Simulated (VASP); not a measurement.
# Ac (Fm-3m) in VASP: further runs, part 2 of 2

VASP 6.6.1. The steps go on from the part before.

## (3) Single point, PBE (volume scaled by 1.05)

INCAR

```
PREC = Accurate
ENCUT = 520
EDIFF = 1E-7
ISMEAR = -1
SIGMA = 0.05
LREAL = F
LASPH = T
NELM = 100
ALGO = Normal
ISIF = 2
LWAVE = F
LCHARG = F
GGA = PE
NBANDS = 12
```

KPOINTS

```
regular mesh
0
Gamma
  13 13 13
```

POSCAR

```
Ac
1.0
    0.0000000000      2.6990405255      2.6990405255
    2.6990405255      0.0000000000      2.6990405255
    2.6990405255      2.6990405255      0.0000000000
Ac
1
Direct
    0.0000000000      0.0000000000      0.0000000000
```

Potentials or basis: VASP PAW PBE potentials, release 64 (Ac).

Run with:

```console
cat potpaw_PBE.64/Ac/POTCAR > POTCAR
mpirun -np 1 vasp_std > vasp.out
```

OUTCAR:

```text
PREC = Accurate
   ENCUT = 520
   EDIFF = 1E-7
   ISMEAR = -1
   LREAL = F
   LASPH = T
   NELM = 100
   ISIF = 2
   GGA = PE

 ion  position               nearest neighbor table
   1  0.000  0.000  0.000-

  LATTYP: Found a face centered cubic cell.
 ALAT       =     5.3980810510

  Lattice vectors:

 A1 = (   0.0000000000,   2.6990405255,   2.6990405255)
 A2 = (   2.6990405255,   0.0000000000,   2.6990405255)
 A3 = (   2.6990405255,   2.6990405255,   0.0000000000)

Analysis of symmetry for initial positions (statically):
=====================================================================
 Subroutine PRICEL returns:
 Original cell was already a primitive cell.

 Routine SETGRP: Setting up the symmetry group for a
 face centered cubic supercell.

 Subroutine GETGRP returns: Found 48 space group operations
 (whereof 48 operations were pure point group operations)
 out of a pool of 48 trial point group operations.

The static configuration has the point symmetry O_h .

Analysis of symmetry for dynamics (positions and initial velocities):
=====================================================================
 Subroutine PRICEL returns:
 Original cell was already a primitive cell.

 Routine SETGRP: Setting up the symmetry group for a
 face centered cubic supercell.

 Subroutine GETGRP returns: Found 48 space group operations
 (whereof 48 operations were pure point group operations)
 out of a pool of 48 trial point group operations.

The dynamic configuration has the point symmetry O_h .

 Subroutine INISYM returns: Found 48 space group operations
 (whereof 48 operations are pure point group operations),
 and found     1 'primitive' translations

----------------------------------------------------------------------------------------

                                     Primitive cell

  volume of cell :      39.3240

  direct lattice vectors                    reciprocal lattice vectors
     0.000000000  2.699040526  2.699040526    -0.185251016  0.185251016  0.185251016
     2.699040526  0.000000000  2.699040526     0.185251016 -0.185251016  0.185251016
     2.699040526  2.699040526  0.000000000     0.185251016  0.185251016 -0.185251016

  length of vectors
     3.817019717  3.817019717  3.817019717     0.320864172  0.320864172  0.320864172

  position of ions in fractional coordinates (direct lattice)
     0.000000000  0.000000000  0.000000000

  ion indices of the primitive-cell ions
   primitive index   ion index
                 1           1

----------------------------------------------------------------------------------------

 KPOINTS: regular mesh

Automatic generation of k-mesh.
 Grid dimensions read from file:
 generate k-points for:   13   13   13

 Generating k-lattice:

  Cartesian coordinates                     Fractional coordinates (reciprocal lattice)
    -0.014250078  0.014250078  0.014250078     0.076923077  0.000000000  0.000000000
     0.014250078 -0.014250078  0.014250078     0.000000000  0.076923077  0.000000000
     0.014250078  0.014250078 -0.014250078     0.000000000  0.000000000  0.076923077

  Length of vectors
     0.024681859  0.024681859  0.024681859

  Shift w.r.t. Gamma in fractional coordinates (k-lattice)
     0.000000000  0.000000000  0.000000000

 Subroutine IBZKPT returns following result:
 ===========================================

 Found     84 irreducible k-points:

 Following reciprocal coordinates:
            Coordinates               Weight
  0.000000  0.000000  0.000000      1.000000
  0.076923  0.000000  0.000000      8.000000
  0.153846  0.000000  0.000000      8.000000
  0.230769  0.000000  0.000000      8.000000
  0.307692  0.000000  0.000000      8.000000
  0.384615  0.000000  0.000000      8.000000
[... 16 lines left out ...]
  0.384615  0.153846  0.000000     24.000000
  0.461538  0.153846  0.000000     24.000000
 [... further k-points ...]
   k-points           NKPTS =     84   k-points in BZ     NKDIM =     84   number of bands    NBANDS=     12
   number of dos      NEDOS =    301   number of ions     NIONS =      1
   total plane-waves  NPLWV =  21952
   dimension x,y,z NGX =    28 NGY =   28 NGZ =   28
   dimension x,y,z NGXF=    56 NGYF=   56 NGZF=   56
   ions per type =               1
   NGX,Y,Z   is equivalent  to a cutoff of  12.20, 12.20, 12.20 a.u.
   NGXF,Y,Z  is equivalent  to a cutoff of  24.39, 24.39, 24.39 a.u.
 SYSTEM =  unknown system
   PREC   = accura    normal or accurate (medium, high low for compatibility)
   ISTART =      0    job   : 0-new  1-cont  2-samecut
   ICHARG =      2    charge: 1-file 2-atom 10-const
   ISPIN  =      1    spin polarized calculation?
   LNONCOLLINEAR =      F non collinear calculations
   LSORBIT =      F    spin-orbit coupling
   LASPH  =      T    aspherical Exc in radial PAW
   ENCUT  =  520.0 eV  38.22 Ry    6.18 a.u.   7.10  7.10  7.10*2*pi/ulx,y,z
   NELM   =    100;   NELMIN=  2; NELMDL= -5     # of ELM steps
   EDIFF  = 0.1E-06   stopping-criterion for ELM
   LREAL  =      F    real-space projection
   EDIFFG = 0.1E-05   stopping-criterion for IOM
   NSW    =      0    number of steps for IOM
   IBRION =     -1    ionic relax: 0-MD 1-quasi-New 2-CG
   NFREE  =      0    steps in history (QN), initial steepest desc. (CG)
   ISIF   =      2    stress and relaxation
   ISYM   =      2    0-nonsym 1-usesym 2-fastsym
   POTIM  = 0.5000    time-step for ionic-motion
   TEBEG  =    0.0;   TEEND  =   0.0 temperature during run
   PSTRESS=    0.0 pullay stress
   NELECT =      11.0000    total number of electrons
   NUPDOWN=      -1.0000    fix difference up-down
   EMIN   =  10.00;   EMAX   =-10.00  energy-range for DOS
   EFERMI =   0.00;   METHOD = LEGACY
   ISMEAR =    -1;   SIGMA  =   0.05  broadening in eV -4-tet -1-fermi 0-gaus
   EFERMI_NEDOS =   21; number of points for ismear=-14 and -15
   IALGO  =     38    algorithm
   IMIX   =      4    mixing-type and parameters
     AMIX     =   0.40;   BMIX     =  1.00
     AMIX_MAG =   1.60;   BMIX_MAG =  1.00
  volume/ion in A,a.u.               =      39.32       265.37
  Fermi-wavevector in a.u.,A,eV,Ry     =   1.070663  2.023261 15.596634  1.146320
  Thomas-Fermi vector in A             =   2.206380
   LORBIT       =      0    0 simple, 1 ext, 2 COOP (PROOUT), +10 PAW based schemes
   GGA     = PE    functional components
   LHFCALC =     F    Hartree Fock is set to
   AEXX    =    0.0000 exact exchange contribution
   IVDW    =     0    specifies the selected vdW correction
   LEPSILON=     F    determine dielectric tensor
   LRPA    =     F    only Hartree local field effects (RPA)
 non-spin polarized calculation
  energy-cutoff  :      520.00
  volume of cell :       39.32
 maximum number of plane-waves:      1072
   NGX = 15   NGY = 15   NGZ = 15

 number of electron      11.0000000 magnetization

 Free energy of the ion-electron system (eV)
  ---------------------------------------------------
  ext. energy  EPLUGINS =         0.00000000
  ---------------------------------------------------
  free energy    TOTEN  =        -3.97930079 eV

  energy without entropy =       -3.96387760  energy(sigma->0) =       -3.97158920

 E-fermi :   7.2371     XC(G=0):  -9.9610

 val. band max:        7.2311469555   @ k =  -0.3846   0.3077   0.0769
 cond. band min:       7.2412681646   @ k =  -0.1538   0.2308   0.0769
 fundamental gap:      0.0101212091
 Fermi energy:         7.2371374157

 k-point     1 :       0.0000    0.0000    0.0000
  band No.  band energies     occupation
      1     -28.1459      2.00000
      2      -7.0276      2.00000
      3      -7.0276      2.00000
      4      -7.0276      2.00000
      5       2.9632      2.00000
      6       8.8963      0.00000
      7       8.8963      0.00000
      8       8.8963      0.00000
      9       9.7579      0.00000
     10      11.3885      0.00000
     11      11.3885      0.00000
     12      11.3885      0.00000
[... 331 lines left out ...]
 k-point    24 :       0.4615    0.1538    0.0000
  band No.  band energies     occupation
      1     -27.9803      2.00000
      2      -8.7066      2.00000
      3      -7.5119      2.00000
      4      -7.3798      2.00000
      5       5.5851      2.00000
      6       7.5320      0.00548
      7       8.6561      0.00000
      8       9.2685      0.00000
      9      11.1904      0.00000
     10      11.4232      0.00000
     11      11.7619      0.00000
     12      13.1581      0.00000

 [... further k-points ...]

------------------------ aborting loop because EDIFF is reached ----------------------------------------

  FORCE on cell =-STRESS in cart. coord.  units (eV):
  Direction    XX          YY          ZZ          XY          YZ          ZX
  --------------------------------------------------------------------------------------
  -------------------------------------------------------------------------------------
  Total        1.0373683      1.0373683      1.0373683      0.0000000      0.0000000      0.0000000
  in kB       42.2654353     42.2654353     42.2654353      0.0000000      0.0000000      0.0000000
  external PRESSURE =      42.2654353 kB  Pullay stress =       0.0000000 kB

 VOLUME and BASIS-vectors are now :
 -----------------------------------------------------------------------------
  energy-cutoff  :      520.00
  volume of cell :       39.32
      direct lattice vectors                 reciprocal lattice vectors
     0.000000000  2.699040526  2.699040526    -0.185251016  0.185251016  0.185251016
     2.699040526  0.000000000  2.699040526     0.185251016 -0.185251016  0.185251016
     2.699040526  2.699040526  0.000000000     0.185251016  0.185251016 -0.185251016

 POSITION                                       TOTAL-FORCE (eV/Angst)
 -----------------------------------------------------------------------------------
      0.00000      0.00000      0.00000         0.000000     -0.000000      0.000000
 -----------------------------------------------------------------------------------
    total drift:                                0.000000      0.000000      0.000000

  FREE ENERGIE OF THE ION-ELECTRON SYSTEM (eV)
  ---------------------------------------------------
  free  energy   TOTEN  =        -3.9793007946 eV

  energy  without entropy=       -3.9638776007  energy(sigma->0) =       -3.97158920
```

OSZICAR:

```text
N       E                     dE             d eps       ncg     rms          rms(c)
DAV:   1     0.851761511538E+02    0.85176E+02   -0.43237E+03  2016   0.790E+02
DAV:   2     0.233574111541E+01   -0.82840E+02   -0.80913E+02  2236   0.203E+02
DAV:   3    -0.374412497591E+01   -0.60799E+01   -0.59251E+01  3328   0.579E+01
DAV:   4    -0.402359564760E+01   -0.27947E+00   -0.27763E+00  3216   0.108E+01
DAV:   5    -0.403026746327E+01   -0.66718E-02   -0.66682E-02  3112   0.133E+00    0.803E+00
DAV:   6    -0.399640987625E+01    0.33858E-01   -0.32418E-02  3256   0.101E+00    0.483E+00
DAV:   7    -0.397932296023E+01    0.17087E-01   -0.49088E-02  3212   0.118E+00    0.259E-01
DAV:   8    -0.397930072379E+01    0.22236E-04   -0.34499E-03  2832   0.429E-01    0.160E-02
DAV:   9    -0.397930453441E+01   -0.38106E-05   -0.12656E-04  3252   0.890E-02    0.774E-03
DAV:  10    -0.397930044905E+01    0.40854E-05   -0.16323E-05  3308   0.243E-02    0.447E-03
DAV:  11    -0.397930125733E+01   -0.80828E-06   -0.19857E-06  2896   0.940E-03    0.138E-03
DAV:  12    -0.397930085242E+01    0.40491E-06   -0.17736E-07  2752   0.300E-03    0.443E-04
DAV:  13    -0.397930079462E+01    0.57801E-07   -0.13080E-08  1900   0.109E-03
   1 F= -.39793008E+01 E0= -.39715892E+01  d E =-.154232E-01
```

Wall time 17 s (1 thread of Intel Xeon 6975P-C (Granite Rapids), shared host); peak memory 0.19 GiB.

Results:

```yaml
Free_energy: -3.9793 eV
Pressure: 4.2 GPa
Band_gap_on_the_k_mesh: none (metal or under the smearing width)
```

Levels at points of the mesh, in eV from the Fermi level:
```
           k point  band 2  band 3  band 4  band 5  band 6  band 7  band 8  band 9
(0.00, 0.00, 0.00)  -14.26  -14.26  -14.26   -4.27    1.66    1.66    1.66    2.52
```

Caveat: spin-orbit coupling is left out, which moves the levels of the heavy elements.

## (4) Single point, PBE (xy shear strain of -4 %)

INCAR

```
PREC     = Accurate       # precision mode
ENCUT    = 520            # plane-wave cutoff, eV
EDIFF    = 1E-6           # SCF threshold, eV
ISMEAR   = -1             # smearing method
SIGMA    = 0.05           # smearing width, eV
LREAL    = F              # projectors in reciprocal space
LASPH    = T              # aspherical terms in the spheres
NELM     = 60             # most SCF steps
ALGO     = Fast           # electronic algorithm
ISIF     = 2              # what is computed and relaxed
LWAVE    = F              # write WAVECAR
LCHARG   = F              # write CHGCAR
GGA      = PE             # functional
NBANDS   = 12             # bands
```

KPOINTS is that of step 3.

POSCAR

```
Ac
1.0
   -0.0531100000      2.6555000000      2.6555000000
    2.6555000000     -0.0531100000      2.6555000000
    2.6023900000      2.6023900000      0.0000000000
Ac
1
Direct
    0.0000000000      0.0000000000      0.0000000000
```

Run with:

```console
cat potpaw_PBE.64/Ac/POTCAR > POTCAR
mpirun -np 1 vasp_std > vasp.out
```

Run time: 2.8 min. Hardware: 1 thread of AMD EPYC 9R45 (Zen 5), shared host; peak memory 0.29 GiB.

Results (log left out):

```yaml
Free_energy: -3.9122 eV
Pressure: 6.2 GPa
Band_gap_on_the_k_mesh: none (metal or under the smearing width)
```

Stress tensor (GPa, compression positive):
```
6.27 1.41 0.00
1.41 6.27 0.00
0.00 0.00 6.15
```

Levels at points of the mesh, in eV from the Fermi level:
| k point | band 1 | band 2 | band 3 | band 4 | band 5 | band 6 | band 7 | band 8 | band 9 | band 10 |
| --- | --- | --- | --- | --- | --- | --- | --- | --- | --- | --- |
| (0.00, 0.00, 0.00) | -35.34 | -14.16 | -14.11 | -14.03 | -4.28 | 1.39 | 1.67 | 2.02 | 2.44 | 4.03 |

Caveat: spin-orbit coupling is left out, which moves the levels of the heavy elements.

## (5) Overview

```tsv
cell	gap on the mesh (eV)	pressure (GPa)
volume scaled by 0.975	none	7.2
volume scaled by 1.05	none	4.2
xy shear strain of -4 %	none	6.2
```

Alike in all rows: task single point; level PBE; potentials or basis VASP PAW PBE potentials, release 64 (Ac); no spin polarisation; k mesh 13 × 13 × 13; cutoff (eV) 520; smearing fermi-dirac 0.05 eV.

Caveats: spin-orbit coupling is left out, which moves the levels of the heavy elements.

Total energies depend on the potentials used, so only differences within one code and one set of settings carry meaning.
